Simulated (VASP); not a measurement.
# HgPb3 in VASP: further runs

HgPb3 is run at these levels: PBEsol; tasks: single point.

Everything below comes from runs of VASP 6.6.1. Logs are shortened: lines on timing, memory, paths and dates and some standing lists are left out, and cuts for length are marked.

## 1. The cell of the first run

The structure is tetragonal, space group P4/mmm (No. 123). The conventional cell has a = 3.940 Å, b = 3.940 Å, c = 7.608 Å, α = 90.00°, β = 90.00°, γ = 90.00°. Within 4.4 Å of Hg (site symmetry 4/mmm) lie 10 Pb at 3.32 to 3.80 Å and 4 Hg at 3.94 Å. Within 4.4 Å of Pb (site symmetry 4mm) lie 4 Hg at 3.32 Å and 10 Pb at 3.43 to 4.01 Å. Within 4.5 Å of Pb (site symmetry 4/mmm) lie 12 Pb at 3.43 to 3.94 Å and 2 Hg at 3.80 Å.

## 2. Single point, PBEsol

The input, INCAR:

```
ALGO = Normal
EDIFF = 1E-6
ENCUT = 520
GGA = PS
ISIF = 2
ISMEAR = -1
LASPH = T
LCHARG = T
LELF = T
LREAL = F
LVHAR = T
LWAVE = F
NBANDS = 35
NELM = 80
PREC = Accurate
SIGMA = 0.15
```

The input, KPOINTS:

```
k-points
0
Gamma
  6 6 3
```

The input, POSCAR:

```
HgPb3
1.0
    3.9398670000      0.0000000000      0.0000000000
    0.0000000000      3.9398670000      0.0000000000
    0.0000000000      0.0000000000      7.6084640000
Hg Pb
1 3
Direct
    0.0000000000      0.0000000000      0.0000000000
    0.5000000000      0.5000000000      0.2365450000
    0.5000000000      0.5000000000      0.7634550000
    0.0000000000      0.0000000000      0.5000000000
```

Potentials or basis: VASP PAW PBE potentials, release 64 (Hg, Pb_d).

Started as:

```sh
cat potpaw_PBE.64/Hg/POTCAR potpaw_PBE.64/Pb_d/POTCAR > POTCAR
mpirun -np 1 vasp_std > vasp.out
```

OUTCAR:

```text
EDIFF = 1E-6
   ENCUT = 520
   GGA = PS
   ISIF = 2
   ISMEAR = -1
   LASPH = T
   LREAL = F
   NELM = 80
   PREC = Accurate

 ion  position               nearest neighbor table
   1  0.000  0.000  0.000-   2 3.32   3 3.32   2 3.32   3 3.32   2 3.32   3 3.32   2 3.32   3 3.32
                             4 3.80   4 3.80
   2  0.500  0.500  0.237-   1 3.32   1 3.32   1 3.32   1 3.32   4 3.43   4 3.43   4 3.43   4 3.43
                             3 3.60   3 4.01
   3  0.500  0.500  0.763-   1 3.32   1 3.32   1 3.32   1 3.32   4 3.43   4 3.43   4 3.43   4 3.43
                             2 3.60   2 4.01
   4  0.000  0.000  0.500-   2 3.43   3 3.43   2 3.43   3 3.43   2 3.43   3 3.43   2 3.43   3 3.43
                             1 3.80   1 3.80

  LATTYP: Found a simple tetragonal cell.
 ALAT       =     3.9398670000
 C/A-ratio  =     1.9311474220

  Lattice vectors:

 A1 = (   3.9398670000,   0.0000000000,   0.0000000000)
 A2 = (   0.0000000000,   3.9398670000,   0.0000000000)
 A3 = (   0.0000000000,   0.0000000000,   7.6084640000)

Analysis of symmetry for initial positions (statically):
=====================================================================
 Subroutine PRICEL returns:
 Original cell was already a primitive cell.

 Routine SETGRP: Setting up the symmetry group for a
 simple tetragonal supercell.

 Subroutine GETGRP returns: Found 16 space group operations
 (whereof 16 operations were pure point group operations)
 out of a pool of 16 trial point group operations.

The static configuration has the point symmetry D_4h.

Analysis of symmetry for dynamics (positions and initial velocities):
=====================================================================
 Subroutine PRICEL returns:
 Original cell was already a primitive cell.

 Routine SETGRP: Setting up the symmetry group for a
 simple tetragonal supercell.

 Subroutine GETGRP returns: Found 16 space group operations
 (whereof 16 operations were pure point group operations)
 out of a pool of 16 trial point group operations.

The dynamic configuration has the point symmetry D_4h.

 Subroutine INISYM returns: Found 16 space group operations
 (whereof 16 operations are pure point group operations),
 and found     1 'primitive' translations

----------------------------------------------------------------------------------------

                                     Primitive cell

  volume of cell :     118.1028

  direct lattice vectors                    reciprocal lattice vectors
     3.939867000  0.000000000  0.000000000     0.253815674  0.000000000  0.000000000
     0.000000000  3.939867000  0.000000000     0.000000000  0.253815674  0.000000000
     0.000000000  0.000000000  7.608464000     0.000000000  0.000000000  0.131432573

  length of vectors
     3.939867000  3.939867000  7.608464000     0.253815674  0.253815674  0.131432573

  position of ions in fractional coordinates (direct lattice)
     0.000000000  0.000000000  0.000000000
     0.500000000  0.500000000  0.236545000
     0.500000000  0.500000000  0.763455000
     0.000000000  0.000000000  0.500000000

  ion indices of the primitive-cell ions
   primitive index   ion index
                 1           1
                 2           2
                 3           3
                 4           4

----------------------------------------------------------------------------------------

 KPOINTS: k-points

Automatic generation of k-mesh.
 Grid dimensions read from file:
 generate k-points for:    6    6    3

 Generating k-lattice:

  Cartesian coordinates                     Fractional coordinates (reciprocal lattice)
     0.042302612  0.000000000  0.000000000     0.166666667  0.000000000  0.000000000
     0.000000000  0.042302612  0.000000000     0.000000000  0.166666667  0.000000000
     0.000000000  0.000000000  0.043810858     0.000000000  0.000000000  0.333333333

  Length of vectors
     0.042302612  0.042302612  0.043810858

  Shift w.r.t. Gamma in fractional coordinates (k-lattice)
     0.000000000  0.000000000  0.000000000

 Subroutine IBZKPT returns following result:
 ===========================================

 Found     20 irreducible k-points:

 Following reciprocal coordinates:
            Coordinates               Weight
  0.000000  0.000000  0.000000      1.000000
  0.166667  0.000000  0.000000      4.000000
  0.333333  0.000000  0.000000      4.000000
  0.500000  0.000000  0.000000      2.000000
  0.166667  0.166667  0.000000      4.000000
  0.333333  0.166667  0.000000      8.000000
[... 12 lines left out ...]
  0.500000  0.333333  0.333333      8.000000
  0.500000  0.500000  0.333333      2.000000
   k-points           NKPTS =     20   k-points in BZ     NKDIM =     20   number of bands    NBANDS=     35
   number of dos      NEDOS =    301   number of ions     NIONS =      4
   total plane-waves  NPLWV =  54000
   dimension x,y,z NGX =    30 NGY =   30 NGZ =   60
   dimension x,y,z NGXF=    60 NGYF=   60 NGZF=  120
   ions per type =               1   3
   NGX,Y,Z   is equivalent  to a cutoff of  12.66, 12.66, 13.11 a.u.
   NGXF,Y,Z  is equivalent  to a cutoff of  25.32, 25.32, 26.22 a.u.
 SYSTEM =  unknown system
   PREC   = accura    normal or accurate (medium, high low for compatibility)
   ISTART =      0    job   : 0-new  1-cont  2-samecut
   ICHARG =      2    charge: 1-file 2-atom 10-const
   ISPIN  =      1    spin polarized calculation?
   LNONCOLLINEAR =      F non collinear calculations
   LSORBIT =      F    spin-orbit coupling
   LASPH  =      T    aspherical Exc in radial PAW
   ENCUT  =  520.0 eV  38.22 Ry    6.18 a.u.   7.33  7.33 14.15*2*pi/ulx,y,z
   NELM   =     80;   NELMIN=  2; NELMDL= -5     # of ELM steps
   EDIFF  = 0.1E-05   stopping-criterion for ELM
   LREAL  =      F    real-space projection
   EDIFFG = 0.1E-04   stopping-criterion for IOM
   NSW    =      0    number of steps for IOM
   IBRION =     -1    ionic relax: 0-MD 1-quasi-New 2-CG
   NFREE  =      0    steps in history (QN), initial steepest desc. (CG)
   ISIF   =      2    stress and relaxation
   ISYM   =      2    0-nonsym 1-usesym 2-fastsym
   POTIM  = 0.5000    time-step for ionic-motion
   TEBEG  =    0.0;   TEEND  =   0.0 temperature during run
   PSTRESS=    0.0 pullay stress
   NELECT =      54.0000    total number of electrons
   NUPDOWN=      -1.0000    fix difference up-down
   EMIN   =  10.00;   EMAX   =-10.00  energy-range for DOS
   EFERMI =   0.00;   METHOD = LEGACY
   ISMEAR =    -1;   SIGMA  =   0.15  broadening in eV -4-tet -1-fermi 0-gaus
   EFERMI_NEDOS =   21; number of points for ismear=-14 and -15
   IALGO  =     38    algorithm
   IMIX   =      4    mixing-type and parameters
     AMIX     =   0.40;   BMIX     =  1.00
     AMIX_MAG =   1.60;   BMIX_MAG =  1.00
  volume/ion in A,a.u.               =      29.53       199.25
  Fermi-wavevector in a.u.,A,eV,Ry     =   1.261206  2.383334 21.641981  1.590641
  Thomas-Fermi vector in A             =   2.394677
   LORBIT       =      0    0 simple, 1 ext, 2 COOP (PROOUT), +10 PAW based schemes
   GGA     = PS    functional components
   LHFCALC =     F    Hartree Fock is set to
   AEXX    =    0.0000 exact exchange contribution
   IVDW    =     0    specifies the selected vdW correction
   LEPSILON=     F    determine dielectric tensor
   LRPA    =     F    only Hartree local field effects (RPA)
 non-spin polarized calculation
  energy-cutoff  :      520.00
  volume of cell :      118.10
 maximum number of plane-waves:      3216
 NGX is ok and might be reduce to    30
   NGX = 15   NGY = 15   NGZ = 29

 number of electron      53.9999991 magnetization

 Free energy of the ion-electron system (eV)
  ---------------------------------------------------
  ext. energy  EPLUGINS =         0.00000000
  ---------------------------------------------------
  free energy    TOTEN  =       -12.49147492 eV

  energy without entropy =      -12.31829613  energy(sigma->0) =      -12.40488553

 E-fermi :   5.9154     XC(G=0): -10.3413

 val. band max:        5.8628825898   @ k =   0.3333   0.3333   0.0000
 cond. band min:       5.9571921847   @ k =   0.0000   0.0000   0.0000
 fundamental gap:      0.0943095949
 Fermi energy:         5.9153754399

 k-point     1 :       0.0000    0.0000    0.0000
  band No.  band energies     occupation
      1     -11.1560      2.00000
      2     -11.1511      2.00000
      3     -11.0864      2.00000
      4     -11.0864      2.00000
      5     -11.0846      2.00000
      6     -11.0753      2.00000
[... 27 lines left out ...]
     34      10.9551      0.00000
     35      11.5575      0.00000

 k-point     2 :       0.1667    0.0000    0.0000
  band No.  band energies     occupation
      1     -11.1445      2.00000
      2     -11.1214      2.00000
      3     -11.1081      2.00000
      4     -11.0993      2.00000
      5     -11.0939      2.00000
      6     -11.0491      2.00000
[... 27 lines left out ...]
     34      11.5676      0.00000
     35      12.6279      0.00000

 k-point     3 :       0.3333    0.0000    0.0000
  band No.  band energies     occupation
      1     -11.1403      2.00000
      2     -11.1295      2.00000
      3     -11.1231      2.00000
      4     -11.0913      2.00000
      5     -11.0901      2.00000
      6     -11.0406      2.00000
[... 27 lines left out ...]
     34      11.7123      0.00000
     35      12.1044      0.00000
[... 571 lines left out ...]
 k-point    19 :       0.5000    0.3333    0.3333
  band No.  band energies     occupation
      1     -11.1707      2.00000
      2     -11.1510      2.00000
      3     -11.1077      2.00000
      4     -11.0867      2.00000
      5     -11.0581      2.00000
      6     -11.0427      2.00000
[... 27 lines left out ...]
     34      10.0040      0.00000
     35      11.6703      0.00000

 k-point    20 :       0.5000    0.5000    0.3333
  band No.  band energies     occupation
      1     -11.1708      2.00000
      2     -11.1708      2.00000
      3     -11.1027      2.00000
      4     -11.0818      2.00000
      5     -11.0686      2.00000
      6     -11.0369      2.00000
[... 27 lines left out ...]
     34       9.8044      0.00000
     35      10.8268      0.00000

------------------------ aborting loop because EDIFF is reached ----------------------------------------

  FORCE on cell =-STRESS in cart. coord.  units (eV):
  Direction    XX          YY          ZZ          XY          YZ          ZX
  --------------------------------------------------------------------------------------
  -------------------------------------------------------------------------------------
  Total       -1.4928246     -1.4928246     -0.5825233      0.0000000      0.0000000     -0.0000000
  in kB      -20.2515955    -20.2515955     -7.9024871      0.0000000      0.0000000     -0.0000000
  external PRESSURE =     -16.1352260 kB  Pullay stress =       0.0000000 kB

 VOLUME and BASIS-vectors are now :
 -----------------------------------------------------------------------------
  energy-cutoff  :      520.00
  volume of cell :      118.10
      direct lattice vectors                 reciprocal lattice vectors
     3.939867000  0.000000000  0.000000000     0.253815674  0.000000000  0.000000000
     0.000000000  3.939867000  0.000000000     0.000000000  0.253815674  0.000000000
     0.000000000  0.000000000  7.608464000     0.000000000  0.000000000  0.131432573

 POSITION                                       TOTAL-FORCE (eV/Angst)
 -----------------------------------------------------------------------------------
      0.00000      0.00000      0.00000         0.000000     -0.000000      0.000000
      1.96993      1.96993      1.79974         0.000000     -0.000000     -0.040734
      1.96993      1.96993      5.80872        -0.000000      0.000000      0.040734
      0.00000      0.00000      3.80423         0.000000     -0.000000      0.000000
 -----------------------------------------------------------------------------------
    total drift:                                0.000000      0.000000     -0.000000

  FREE ENERGIE OF THE ION-ELECTRON SYSTEM (eV)
  ---------------------------------------------------
  free  energy   TOTEN  =       -12.4914749215 eV

  energy  without entropy=      -12.3182961320  energy(sigma->0) =      -12.40488553
```

Wall time 48 s (1 thread of Intel Xeon Platinum 8559C (Emerald Rapids), shared host); peak memory 0.25 GiB.

Results:

- Free energy: -12.4915 eV
- Pressure: -1.6 GPa
- Largest force: 0.041 eV/Å
- Band gap on the k mesh: zero (bands 27 and 28 overlap by 4.18 eV)

Forces on the atoms (eV/Å):
```
Hg   0.000  0.000  0.000
Pb   0.000  0.000 -0.041
Pb   0.000  0.000  0.041
Pb   0.000  0.000  0.000
```

Caveat: the PAW data sets were made with another functional, which shifts forces and pressure a little; spin-orbit coupling is left out, which moves the levels of the heavy elements.

## 3. Single point, PBEsol

The input, INCAR:

```
SYSTEM = HgPb3
PREC     = Accurate       ! precision mode
ENCUT    = 520            ! plane-wave cutoff, eV
EDIFF    = 1E-6           ! SCF threshold, eV
ISMEAR   = -1             ! smearing method
SIGMA    = 0.15           ! smearing width, eV
LREAL    = .False.        ! projectors in reciprocal space
LASPH    = .True.         ! aspherical terms in the spheres
NELM     = 100            ! most SCF steps
ALGO     = Normal         ! electronic algorithm
ISIF     = 2              ! what is computed and relaxed
LWAVE    = .False.        ! write WAVECAR
LCHARG   = .False.        ! write CHGCAR
GGA      = PS             ! functional
NBANDS   = 35             ! bands
```

The input, KPOINTS:

```
Automatic mesh
0
Gamma
  6 6 3
  0 0 0
```

POSCAR, as its differences from that of step 2:

```diff
@@ -8,3 +8,3 @@
 Direct
-    0.0000000000      0.0000000000      0.0000000000
+   -0.0253815674      0.0000000000      0.0000000000
     0.5000000000      0.5000000000      0.2365450000
```

Potentials or basis: VASP PAW PBE potentials, release 64 (Hg, Pb_d).

Started as:

```sh
cat potpaw_PBE.64/Hg/POTCAR potpaw_PBE.64/Pb_d/POTCAR > POTCAR
mpirun -np 1 vasp_std > vasp.out
```

OUTCAR:

```text
SYSTEM = HgPb3
   PREC = Accurate
   ENCUT = 520
   EDIFF = 1E-6
   ISMEAR = -1
   LREAL = .False.
   LASPH = .True.
   NELM = 100
   ISIF = 2
   GGA = PS

 ion  position               nearest neighbor table
   1  0.975  0.000  0.000-   2 3.26   3 3.26   2 3.26   3 3.26   2 3.38   3 3.38   2 3.38   3 3.38
                             4 3.81   4 3.81
   2  0.500  0.500  0.237-   1 3.26   1 3.26   1 3.38   1 3.38   4 3.43   4 3.43   4 3.43   4 3.43
                             3 3.60   3 4.01
   3  0.500  0.500  0.763-   1 3.26   1 3.26   1 3.38   1 3.38   4 3.43   4 3.43   4 3.43   4 3.43
[... 1117 lines left out ...]
  --------------------------------------------------------------------------------------
  -------------------------------------------------------------------------------------
  Total       -1.4862586     -1.4416921     -0.5381264      0.0000000      0.0000000      0.0000000
  in kB      -20.1625223    -19.5579342     -7.3002001      0.0000000      0.0000000      0.0000000
  external PRESSURE =     -15.6735522 kB  Pullay stress =       0.0000000 kB

 VOLUME and BASIS-vectors are now :
 -----------------------------------------------------------------------------
  energy-cutoff  :      520.00
  volume of cell :      118.10
      direct lattice vectors                 reciprocal lattice vectors
     3.939867000  0.000000000  0.000000000     0.253815674  0.000000000  0.000000000
     0.000000000  3.939867000  0.000000000     0.000000000  0.253815674  0.000000000
     0.000000000  0.000000000  7.608464000     0.000000000  0.000000000  0.131432573

 POSITION                                       TOTAL-FORCE (eV/Angst)
 -----------------------------------------------------------------------------------
      3.83987      0.00000      0.00000         0.124073      0.000000      0.000000
      1.96993      1.96993      1.79974        -0.047219      0.000000     -0.030210
      1.96993      1.96993      5.80872        -0.047219     -0.000000      0.030210
      0.00000      0.00000      3.80423        -0.029634      0.000000      0.000000
 -----------------------------------------------------------------------------------
    total drift:                                0.000218      0.000000      0.000000

  FREE ENERGIE OF THE ION-ELECTRON SYSTEM (eV)
  ---------------------------------------------------
  free  energy   TOTEN  =       -12.4852690679 eV

  energy  without entropy=      -12.3125500089  energy(sigma->0) =      -12.39890954
```

stdout:

```text
POSCAR found type information on POSCAR HgPb
 POSCAR found :  2 types and       4 ions
 scaLAPACK will be used
 -----------------------------------------------------------------------------
|                                                                             |
|                                                                             |
|     You enforced a specific xc type in the INCAR file but a different       |
|     I HOPE YOU KNOW WHAT YOU ARE DOING!                                     |
|                                                                             |
 -----------------------------------------------------------------------------

 LDA part: xc-table for (Slater+PW92), standard interpolation
 POSCAR, INCAR and KPOINTS ok, starting setup
 FFT: planning ... GRIDC
 FFT: planning ... GRID_SOFT
 FFT: planning ... GRID
 WAVECAR not read
 entering main loop
```

It took 62 s on 1 thread of Intel Xeon Platinum 8559C (Emerald Rapids), shared host; peak memory 0.28 GiB.

Results:

| Item | Value |
| --- | --- |
| Free energy | -12.4853 eV |
| Pressure | -1.6 GPa |
| Largest force | 0.124 eV/Å |
| Band gap on the k mesh | zero (bands 27 and 28 overlap by 4.16 eV) |

Forces in eV/Å, atoms in the order of the input:
```
Hg   0.124  0.000  0.000
Pb  -0.047  0.000 -0.030
Pb  -0.047  0.000  0.030
Pb  -0.030  0.000  0.000
```

Caveat: the PAW data sets were made with another functional, which shifts forces and pressure a little; spin-orbit coupling is left out, which moves the levels of the heavy elements.

(Part 1 of 2 ends here.)

The gap in the log of VASP goes by the Fermi energy; the results here count the filled bands.